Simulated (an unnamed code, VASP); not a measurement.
# MnAu2 in two plane-wave programs, part 2 of 2

One calculation is typed for both programs; each brings its own data sets and cutoff. How far apart do they land? The cell is taken from a series of VASP runs on this material, whose earlier steps may have relaxed, scaled or displaced it; both programs get it as it stands.

VASP 6.6.1 and the unnamed code.

So far: Starting point; the unnamed code: relaxation of cell and atoms, PBEsol with D3(BJ).

### Step 3. VASP: relaxation of cell and atoms, PBEsol with D3(BJ)

Level of this step: PBEsol with D3(BJ), spin-polarised from a ferromagnetic start (one magnetic atom a cell); plane waves and PAW (Au, Mn_pv) (VASP).

The same cell, functional, mesh and smearing now go to VASP, with its own data sets and cutoff.

Lines of VASP's logs that name or quote its potential files are left out.

Contents of INCAR:

```
SYSTEM = MnAu2
PREC = Accurate
ENCUT = 450
EDIFF = 1E-06
NELM = 100
ISMEAR = 1
SIGMA = 0.15
LREAL = .FALSE.
ALGO = Normal
GGA = PS
IVDW = 12
NBANDS = 28
ISPIN = 2
MAGMOM = 0 0 4
LASPH = .TRUE.
LMAXMIX = 4
LORBIT = 11
LWAVE = .FALSE.
LCHARG = .FALSE.
KPAR = 4
IBRION = 2
NSW = 50
ISIF = 3
EDIFFG = -0.006
```

Contents of POSCAR:

```
MnAu2
1.0
   -1.6491693635      1.6491693635      4.2652177806
    1.6491693635     -1.6491693635      4.2652177806
    1.6491693635      1.6491693635     -4.2652177806
Au Mn
2 1
Direct
    0.3390603847      0.3390603847      0.0000000000
    0.6609396153      0.6609396153      0.0000000000
    0.0000000000      0.0000000000      0.0000000000
```

Contents of KPOINTS:

```
Automatic mesh
0
Gamma
14 14 14
0 0 0
```

PAW data sets: Au and Mn_pv (PBE family, release 64).

Launch:

```bash
$ mpirun -np 4 vasp_std
```

Numbers of over 12 decimals in the logs are rounded to 6 here.

What it wrote:

```text
[banner, memory and clock lines left out]
running    4 mpi-ranks, on    1 nodes
 distrk:  each k-point on    1 cores,    4 groups
 distr:  one band on    1 cores,    1 groups

 POSCAR found type information on POSCAR AuMn
 POSCAR found :  2 types and       3 ions
|                                                                             |
|               ----> ADVICE to this user running VASP <----                  |
|                                                                             |
|     You enforced a specific xc type in the INCAR file but a different       |
|     [... a line on the potential file left out ...]
|     I HOPE YOU KNOW WHAT YOU ARE DOING!                                     |
|                                                                             |

 LDA part: xc-table for (Slater+PW92), standard interpolation
 POSCAR, INCAR and KPOINTS ok, starting setup
 FFT: planning ... GRIDC
 FFT: planning ... GRID_SOFT
 FFT: planning ... GRID
 WAVECAR not read
 entering main loop
       N       E                     dE             d eps       ncg     rms          rms(c)
DAV:   1     0.279004361253E+03    0.27900E+03   -0.16776E+04 27808   0.122E+03
DAV:   2    -0.836604697104E+01   -0.28737E+03   -0.27036E+03 27864   0.341E+02
DAV:   3    -0.192249923994E+02   -0.10859E+02   -0.10700E+02 30304   0.742E+01
DAV:   4    -0.193342095676E+02   -0.10922E+00   -0.10917E+00 30748   0.730E+00
DAV:   5    -0.193361460969E+02   -0.19365E-02   -0.19365E-02 29508   0.979E-01    0.176E+01
DAV:   6    -0.180051959622E+02    0.13310E+01   -0.52913E+00 29180   0.258E+01    0.108E+01
DAV:   7    -0.179203055194E+02    0.84890E-01   -0.17201E+00 29484   0.257E+01    0.946E+00
DAV:   8    -0.177127945108E+02    0.20751E+00   -0.37500E-01 29404   0.748E+00    0.399E+00
DAV:   9    -0.177044615279E+02    0.83330E-02   -0.44320E-02 31424   0.250E+00    0.161E+00
DAV:  10    -0.177078607672E+02   -0.33992E-02   -0.12998E-02 29404   0.120E+00    0.234E-01
DAV:  11    -0.177082337755E+02   -0.37301E-03   -0.10051E-03 29368   0.326E-01    0.743E-02
DAV:  12    -0.177082577773E+02   -0.24002E-04   -0.12933E-04 29828   0.860E-02    0.357E-02
DAV:  13    -0.177082576115E+02    0.16575E-06   -0.74472E-06 30336   0.210E-02
   1 F= -.19273843E+02 E0= -.19273579E+02  d E =-.192738E+02  mag=     3.9102
 curvature:   0.00 expect dE= 0.000E+00 dE for cont linesearch  0.000E+00
 trial: gam= 0.00000 g(F)=  0.202E-05 g(S)=  0.127E-03 ort = 0.000E+00 (trialstep = 0.100E+01)
 search vector abs. value=  0.129E-03
 bond charge predicted
       N       E                     dE             d eps       ncg     rms          rms(c)
DAV:   1    -0.177074654720E+02    0.79231E-03   -0.43781E-02 29508   0.204E+00    0.476E-01
DAV:   2    -0.177048578283E+02    0.26076E-02   -0.99940E-03 29320   0.126E+00    0.448E-01
DAV:   3    -0.177042781681E+02    0.57966E-03   -0.17922E-03 29416   0.723E-01    0.159E-01
DAV:   4    -0.177042293333E+02    0.48835E-04   -0.21396E-04 29524   0.158E-01    0.704E-02
DAV:   5    -0.177042220999E+02    0.72334E-05   -0.14393E-05 29896   0.354E-02    0.364E-02
DAV:   6    -0.177042209149E+02    0.11850E-05   -0.88463E-06 29304   0.327E-02    0.725E-03
DAV:   7    -0.177042206312E+02    0.28371E-06   -0.12600E-06 18276   0.128E-02
   2 F= -.19273737E+02 E0= -.19273474E+02  d E =0.105538E-03  mag=     3.9059
 trial-energy change:    0.000106  1 .order    0.000061   -0.000129    0.000251
 step:   0.2188(harm=  0.3396)  dis= 0.00005  next Energy=   -19.273856 (dE=-0.136E-04)
 bond charge predicted
       N       E                     dE             d eps       ncg     rms          rms(c)
DAV:   1    -0.177093895983E+02   -0.51687E-02   -0.26848E-02 29500   0.160E+00    0.372E-01
DAV:   2    -0.177077969551E+02    0.15926E-02   -0.61320E-03 29296   0.989E-01    0.352E-01
DAV:   3    -0.177074391682E+02    0.35779E-03   -0.10919E-03 29424   0.557E-01    0.124E-01
DAV:   4    -0.177074085480E+02    0.30620E-04   -0.12547E-04 29464   0.119E-01    0.560E-02
DAV:   5    -0.177074025942E+02    0.59538E-05   -0.89099E-06 30140   0.291E-02    0.281E-02
DAV:   6    -0.177074012668E+02    0.13273E-05   -0.53910E-06 29272   0.264E-02    0.530E-03
DAV:   7    -0.177074011531E+02    0.11376E-06   -0.75843E-07 14692   0.971E-03
   3 F= -.19273845E+02 E0= -.19273581E+02  d E =-.256799E-05  mag=     3.9095
 curvature:  -0.16 expect dE=-0.164E-05 dE for cont linesearch -0.131E-05
 trial: gam= 0.00000 g(F)=  0.615E-06 g(S)=  0.940E-05 ort =-0.321E-04 (trialstep = 0.844E+00)
 search vector abs. value=  0.100E-04
 reached required accuracy - stopping structural energy minimisation
```

Hardware: 4 MPI ranks of Intel Xeon 6975P-C (Granite Rapids), shared host.

Parts of OUTCAR (step 3):

```text
ion  position               nearest neighbor table
   1  0.339  0.339  0.000-   3 2.71   3 2.71   3 2.71   3 2.71   2 2.75   2 2.78   2 2.78   2 2.78
                             2 2.78   3 2.89
   2  0.661  0.661  0.000-   3 2.71   3 2.71   3 2.71   3 2.71   1 2.75   1 2.78   1 2.78   1 2.78
                             1 2.78   3 2.89
   3  0.000  0.000  0.000-   2 2.71   2 2.71   2 2.71   1 2.71   2 2.71   1 2.71   1 2.71   1 2.71
                             1 2.89   2 2.89

  LATTYP: Found a body centered tetragonal cell.
 ALAT       =     3.2983387270
 C/A-ratio  =     2.5862824492

 Subroutine GETGRP returns: Found 16 space group operations
 (whereof 16 operations were pure point group operations)

The static configuration has the point symmetry D_4h.

 Found    244 irreducible k-points:

   k-points           NKPTS =    244   k-points in BZ     NKDIM =    244   number of bands    NBANDS=     28

   dimension x,y,z NGX =    36 NGY =   36 NGZ =   36
   dimension x,y,z NGXF=    72 NGYF=   72 NGZF=   72

   ENCUT  =  450.0 eV  33.07 Ry    5.75 a.u.   8.41  8.41  8.41*2*pi/ulx,y,z

   NELECT =      35.0000    total number of electrons

 k-points in reciprocal lattice and weights: Automatic mesh
   0.00000000  0.00000000  0.00000000       0.000
   0.07142857  0.00000000  0.00000000       0.003
   0.14285714 -0.00000000  0.00000000       0.003
   0.21428571  0.00000000  0.00000000       0.003
   0.28571429  0.00000000 -0.00000000       0.003
   0.35714286  0.00000000 -0.00000000       0.003
   0.42857143  0.00000000  0.00000000       0.003
   0.50000000  0.00000000 -0.00000000       0.001
   0.07142857  0.07142857  0.00000000       0.003
[...]
-0.42857143 -0.42857143  0.42857143       0.001
   0.50000000  0.50000000  0.50000000       0.000

 Edisp (eV)   -1.56952

 average (electrostatic) potential at core
       1 -64.1986       2 -64.1986       3 -64.8266

 E-fermi :   9.6829

 spin component 1
 k-point     1 :       0.0000    0.0000    0.0000
  band No.  band energies     occupation
    ...
     15       6.6909      1.00000
     16       7.2306      1.00000
     17       7.2306      1.00000
     18       7.6954      1.00000
     19       8.1061      1.00000
     20      12.0684     -0.00000
     21      12.3811     -0.00000
     22      19.2788      0.00000
     23      19.2788      0.00000
     24      19.6561      0.00000
    ...

 k-point     2 :       0.0714    0.0000    0.0000
  band No.  band energies     occupation
    ...
     15       6.7140      1.00000
     16       7.2213      1.00000
     17       7.4797      1.00000
     18       7.6818      1.00000
     19       8.1742      1.00000
     20      11.7767     -0.00000
     21      12.8836      0.00000
     22      17.8969      0.00000
     23      18.8527      0.00000
     24      18.9969      0.00000
    ...

 k-point     3 :       0.1429   -0.0000    0.0000
  band No.  band energies     occupation
    ...
     15       6.7764      1.00000
     16       7.1990      1.00000
     17       7.6489      1.00000
     18       7.8218      1.00000
     19       8.3443      1.00000
     20      11.4796     -0.00000
     21      13.7420      0.00000
     22      15.9402      0.00000
     23      17.6203      0.00000
     24      18.7821      0.00000
    ...

 k-point     4 :       0.2143    0.0000    0.0000
  band No.  band energies     occupation
    ...
     15       6.8694      1.00000
     16       7.1966      1.00000
     17       7.6129      1.00000
     18       8.0950      1.00000
     19       8.5041      1.00000
     20      11.1645     -0.00000
     21      13.9042      0.00000
     22      14.8645      0.00000
     23      16.6107      0.00000
     24      18.8364      0.00000
    ...

 k-point     5 :       0.2857    0.0000   -0.0000
  band No.  band energies     occupation
    ...
     15       6.9483      1.00000
     16       7.3015      1.00000
     17       7.5845      1.00000
     18       8.3075      1.00000
     19       8.5362      1.00000
     20      10.7104     -0.00000
     21      12.1327     -0.00000
     22      15.2329      0.00000
     23      16.6833      0.00000
     24      19.2147      0.00000
    ...

 k-point     6 :       0.3571    0.0000   -0.0000
  band No.  band energies     occupation
    ...
     15       7.0106      1.00000
     16       7.5362      1.00000
     17       7.5747      1.00000
     18       8.4003      1.00000
     19       8.4785      1.00000
     20      10.0069     -0.00460
     21      10.6005     -0.00000
     22      14.8394      0.00000
     23      18.0001      0.00000
     24      19.9096      0.00000
    ...

 Edisp (eV)   -1.56644

  Total       0.01141     0.01141     0.01799     0.00000    -0.00000     0.00000
  in kB       0.39433     0.39433     0.62161     0.00000    -0.00000     0.00000
  external pressure =        0.47 kB  Pullay stress =        0.00 kB

  energy-cutoff  :      450.00
  volume of cell :       46.38
      direct lattice vectors                 reciprocal lattice vectors
    -1.648861705  1.648861705  4.264504710     0.000000000  0.303239501  0.117246910
     1.648861705 -1.648861705  4.264504710     0.303239501  0.000000000  0.117246910
     1.648861705  1.648861705 -4.264504710     0.303239501  0.303239501  0.000000000

 POSITION                                       TOTAL-FORCE (eV/Angst)
 -----------------------------------------------------------------------------------
      0.00000      0.00000      2.89190         0.000000     -0.000000      0.002525
      0.00000      0.00000      5.63711        -0.000000      0.000000     -0.002525
      0.00000      0.00000      0.00000        -0.000000     -0.000000     -0.000000
 -----------------------------------------------------------------------------------
    total drift:                               -0.000000     -0.000000      0.000000

  FREE ENERGIE OF THE ION-ELECTRON SYSTEM (eV)
  ---------------------------------------------------
  free  energy   TOTEN  =       -19.2738453809 eV

  energy  without entropy=      -19.2730522725  energy(sigma->0) =      -19.27358101

 reached required accuracy - stopping structural energy minimisation

 total charge
# of ion       s       p       d       tot
------------------------------------------
    1        0.642   0.458   8.686   9.785
    2        0.642   0.458   8.686   9.785
    3        0.280   6.240   4.982  11.502
--------------------------------------------------
tot          1.563   7.156  22.353  31.072

 magnetization (x)
# of ion       s       p       d       tot
------------------------------------------
    1       -0.033  -0.028   0.102   0.041
    2       -0.033  -0.028   0.102   0.041
    3        0.024   0.015   3.686   3.724
--------------------------------------------------
tot         -0.042  -0.041   3.889   3.807

[... 6 further parts left out ...]
```

CONTCAR:

```
MnAu2
   1.00000000000000
    -1.6488617045356957    1.6488617045356957    4.2645047100396161
     1.6488617045356957   -1.6488617045356957    4.2645047100396161
     1.6488617045356957    1.6488617045356957   -4.2645047100396161
  Au              Mn
     2     1
Direct
     0.3390660330279990    0.3390660330279990    0.0000000000000000
     0.6609339669720010    0.6609339669720010    0.0000000000000000
     0.0000000000000000    0.0000000000000000    0.0000000000000000
```

### Step 4. Side by side

Known differences besides the potentials themselves: both relaxations stop at a tolerance, which leaves soft axes loose, and VASP keeps its plane-wave basis; the data sets hold 53 valence electrons in the unnamed code (default PAW (the set named soft_2) files) and 35 in VASP; the cutoff is 420 eV in the unnamed code and 450 eV in VASP; the unnamed code makes its cores anew for this functional, VASP keeps those of its PBE data sets; the unnamed code adds a Pulay correction to the stress that steers its cell, VASP none; site moments are counted in spheres of each program's own size. Total energies have different zeros and are not compared.

Compared:

```
                                         quantity  unnamed  VASP  difference
                                      volume (Å³)   46.46  46.38     +0.17 %
edge a after relaxation, in the typed setting (Å)   4.863  4.860     +0.06 %
                                total moment (μB)    3.91   3.91        0.00
                               moment on Mn3 (μB)    3.72   3.72        0.00
                               moment on Au1 (μB)    0.07   0.04       +0.03
                               moment on Au2 (μB)    0.07   0.04       +0.03
```

The walks stopped with 0.03 GPa left in the unnamed code and 0.05 GPa in VASP; each walk ends within a tolerance, so the volume difference is uncertain by about these residues over the bulk modulus, most in soft cells.

### Step 5. VASP: relaxation of cell and atoms, r2SCAN

The relaxed volume is the usual yardstick between codes: its relative difference is about their pressure difference at one cell divided by the bulk modulus. The cell compared in this pair holds 50.23 Å³, against 46.40 Å³ for the pair before.

INCAR: that of step 3 with these lines changed.

```diff
@@ -9,4 +9,4 @@
 ALGO = Normal
-GGA = PS
-IVDW = 12
+METAGGA = R2SCAN
+LASPH = .TRUE.
 NBANDS = 28
@@ -14,3 +14,2 @@
 MAGMOM = 0 0 4
-LASPH = .TRUE.
 LMAXMIX = 4
```

Contents of POSCAR:

```
MnAu2
1.0
   -1.6940317029      1.6940317029      4.3762622239
    1.6940317029     -1.6940317029      4.3762622239
    1.6940317029      1.6940317029     -4.3762622239
Au Mn
2 1
Direct
    0.3396803240      0.3396803240      0.0000000000
    0.6603196760      0.6603196760      0.0000000000
    0.0000000000      0.0000000000      0.0000000000
```

KPOINTS is that of step 3.

Launch:

```bash
$ mpirun -np 4 vasp_std
```

What it wrote:

```text
[banner, memory and clock lines left out]
running    4 mpi-ranks, on    1 nodes
[...]
[... a notice as in an earlier step ...]

 LDA part: xc-table for (None), standard interpolation
 POSCAR, INCAR and KPOINTS ok, starting setup
[...]
entering main loop
       N       E                     dE             d eps       ncg     rms          rms(c)
DAV:   1     0.175083882446E+03    0.17508E+03   -0.17192E+04 27840   0.123E+03
DAV:   2    -0.116760674669E+03   -0.29184E+03   -0.27425E+03 27892   0.344E+02
DAV:   3    -0.127738458672E+03   -0.10978E+02   -0.10831E+02 30504   0.753E+01
DAV:   4    -0.127860604658E+03   -0.12215E+00   -0.12209E+00 30612   0.770E+00
[...]
DAV:  15    -0.116934585711E+03    0.40001E-05   -0.10356E-06 19908   0.903E-03    0.394E-03
DAV:  16    -0.116934583921E+03    0.17898E-05   -0.48205E-07 15868   0.511E-03    0.124E-03
DAV:  17    -0.116934583294E+03    0.62709E-06   -0.10219E-07 14604   0.245E-03
   1 F= -.11693458E+03 E0= -.11693447E+03  d E =-.116935E+03  mag=     4.2018
[...]
reached required accuracy - stopping structural energy minimisation
```

OUTCAR, selected parts (step 5):

```text
  Total       -0.0174943     -0.0174943      0.0049525      0.0000000     -0.0000000     -0.0000000
  in kB       -0.5579563     -0.5579563      0.1579540      0.0000000     -0.0000000     -0.0000000
  external PRESSURE =      -0.3193196 kB  Pullay stress =       0.0000000 kB

 POSITION                                       TOTAL-FORCE (eV/Angst)
 -----------------------------------------------------------------------------------
      0.00000      0.00000      2.97306         0.000000     -0.000000     -0.001304
      0.00000      0.00000      5.77946        -0.000000     -0.000000      0.001304
      0.00000      0.00000      0.00000         0.000000      0.000000     -0.000000
 -----------------------------------------------------------------------------------
    total drift:                               -0.000000     -0.000000     -0.000000

  FREE ENERGIE OF THE ION-ELECTRON SYSTEM (eV)
  ---------------------------------------------------
  free  energy   TOTEN  =      -116.9345832940 eV

  energy  without entropy=     -116.9342547142  energy(sigma->0) =     -116.93447377

 magnetization (x)
# of ion       s       p       d       tot
------------------------------------------
    1       -0.042  -0.035   0.085   0.008
    2       -0.042  -0.035   0.085   0.008
    3        0.031   0.021   4.066   4.118
--------------------------------------------------
tot         -0.053  -0.050   4.237   4.134

[... 2 parts as in an earlier step ...]

[... 2 further parts left out ...]
[key lines of the parts left out:]
E-fermi :   8.6588
```

SCAN-type functionals tend to overstate the moments of itinerant magnets.

### Step 6. The unnamed code: relaxation of cell and atoms, r2SCAN

The same cell, functional, mesh and smearing now go to the unnamed code, which takes its cutoff from its data sets.

The cell is taken from a series of VASP runs on this material, whose earlier steps may have relaxed, scaled or displaced it; both programs get it as it stands.

Contents of input.yaml:

```yaml
crystal:
  lattice:
    - [-1.6940317029, 1.6940317029, 4.3762622239]
    - [1.6940317029, -1.6940317029, 4.3762622239]
    - [1.6940317029, 1.6940317029, -4.3762622239]
  atoms:
    - { symbol: Au, position: [0.339680324, 0.339680324, 0.0] }
    - { symbol: Au, position: [0.660319676, 0.660319676, 0.0] }
    - { symbol: Mn, position: [0.0, 0.0, 0.0], spin: 4.0 }
hamiltonian:
  xc: r2scan
  pseudopotentials: { kind: paw }
magnetization:
  spin_polarized: true
kpoints:
  mp_grid: { grid: [14, 14, 14] }
scf:
  occupations: { method: methfessel_paxton, width: 0.15 }
relax:
  f_tol: 0.01
  max_steps: 60
  cell: { stress_tol: 0.05 }
output:
  forces: true
  stress: true
```

Launch:

```bash
$ dft run input.yaml --threads 4 --pin off --max-ram 9216MiB --backend cpu --events-out ev --progress --plain --runs-dir out
```

What it wrote:

```text
[...]
Crystal: 3 atoms, lattice volume = 50.235 Å³
Basis set: ecut = 500 eV, 1259 PW (Γ), FFT grids on a1+a3, a2+a3, a3, exchange–correlation on 100×100×160 points (64 copies of the dense FFT grid, shifted against one another)
Bands: 35, of which v1, the nominal top of the filled ones, is band 27 counted from 1 (26 counted from 0)
[...]
P = ⅓ Tr σ = 0.0081 GPa (0.081 kbar)
--- Relaxed structure (3 steps of the walk, 3 accepted, 1 SCFs on fresh bases) ---
[...]
cell:  # Å, volume = 50.1849 Å³
    - [-1.692678, 1.692678, 4.378895]
    - [1.692678, -1.692678, 4.378895]
    - [1.692678, 1.692678, -4.378895]
  atoms:
    - { symbol: Au, position: [0.339668, 0.339668, 0] }
    - { symbol: Au, position: [0.660332, 0.660332, 0] }
    - { symbol: Mn, position: [0, 0, 0] }
[key lines of the parts left out:]
SCF converged after 8 iterations
Magnetization: 4.1981 μB (28.5991 up, 24.4009 down)
Free energy (F): -30231.916526 eV
Fermi energy:    18.340590 eV
```

Wall time 1.7 min (4 threads of Arm Neoverse V1, shared host); peak memory 1.1 GiB.

### Step 7. Differences

What differs besides the data sets and the points named for the pairs above, as far as they apply: VASP keeps PBE cores, the unnamed code makes them for the functional; the cutoff is 500 eV in the unnamed code and 450 eV in VASP. Total energies have different zeros and are not compared.

Both answers:

```
                                         quantity  unnamed  VASP  difference
                                      volume (Å³)   50.18  50.23     -0.10 %
edge a after relaxation, in the typed setting (Å)   4.990  4.989     +0.03 %
                                total moment (μB)    4.20   4.20        0.00
                               moment on Mn3 (μB)    4.15   4.12       +0.03
```

The walks stopped with 0.01 GPa left in the unnamed code and -0.03 GPa in VASP; each walk ends within a tolerance, so the volume difference is uncertain by about these residues over the bulk modulus, most in soft cells.

### Step 8. Summary of results

| Quantity | Value |
| --- | --- |
| difference in volume (relaxation of cell and atoms, PBEsol with D3(BJ)) | 0.17 % |
| difference in volume (relaxation of cell and atoms, r2SCAN) | -0.100 % |

The difference in volume is 0.17 % (relaxation of cell and atoms, PBEsol with D3(BJ)), within the 1.2 % picked in this series as the mark of a large difference, as far as the stopping tolerances let one tell. Such differences can come from data sets, numerical settings and the points named under the comparisons, not from the functional's error against experiment.

[Lines on the potential files, build, host, timing and source positions are cut from VASP's logs without a mark.]

[Logs are printed without paths, hosts, clocks, repeated set-up lines and the standing remarks that a program may print on its own settings, such as how far it seeks lower states.]

[Hosts, paths, dates, database ids (printed as entryN), source tags and the programs' standing remarks are cut or masked in the printed files.]
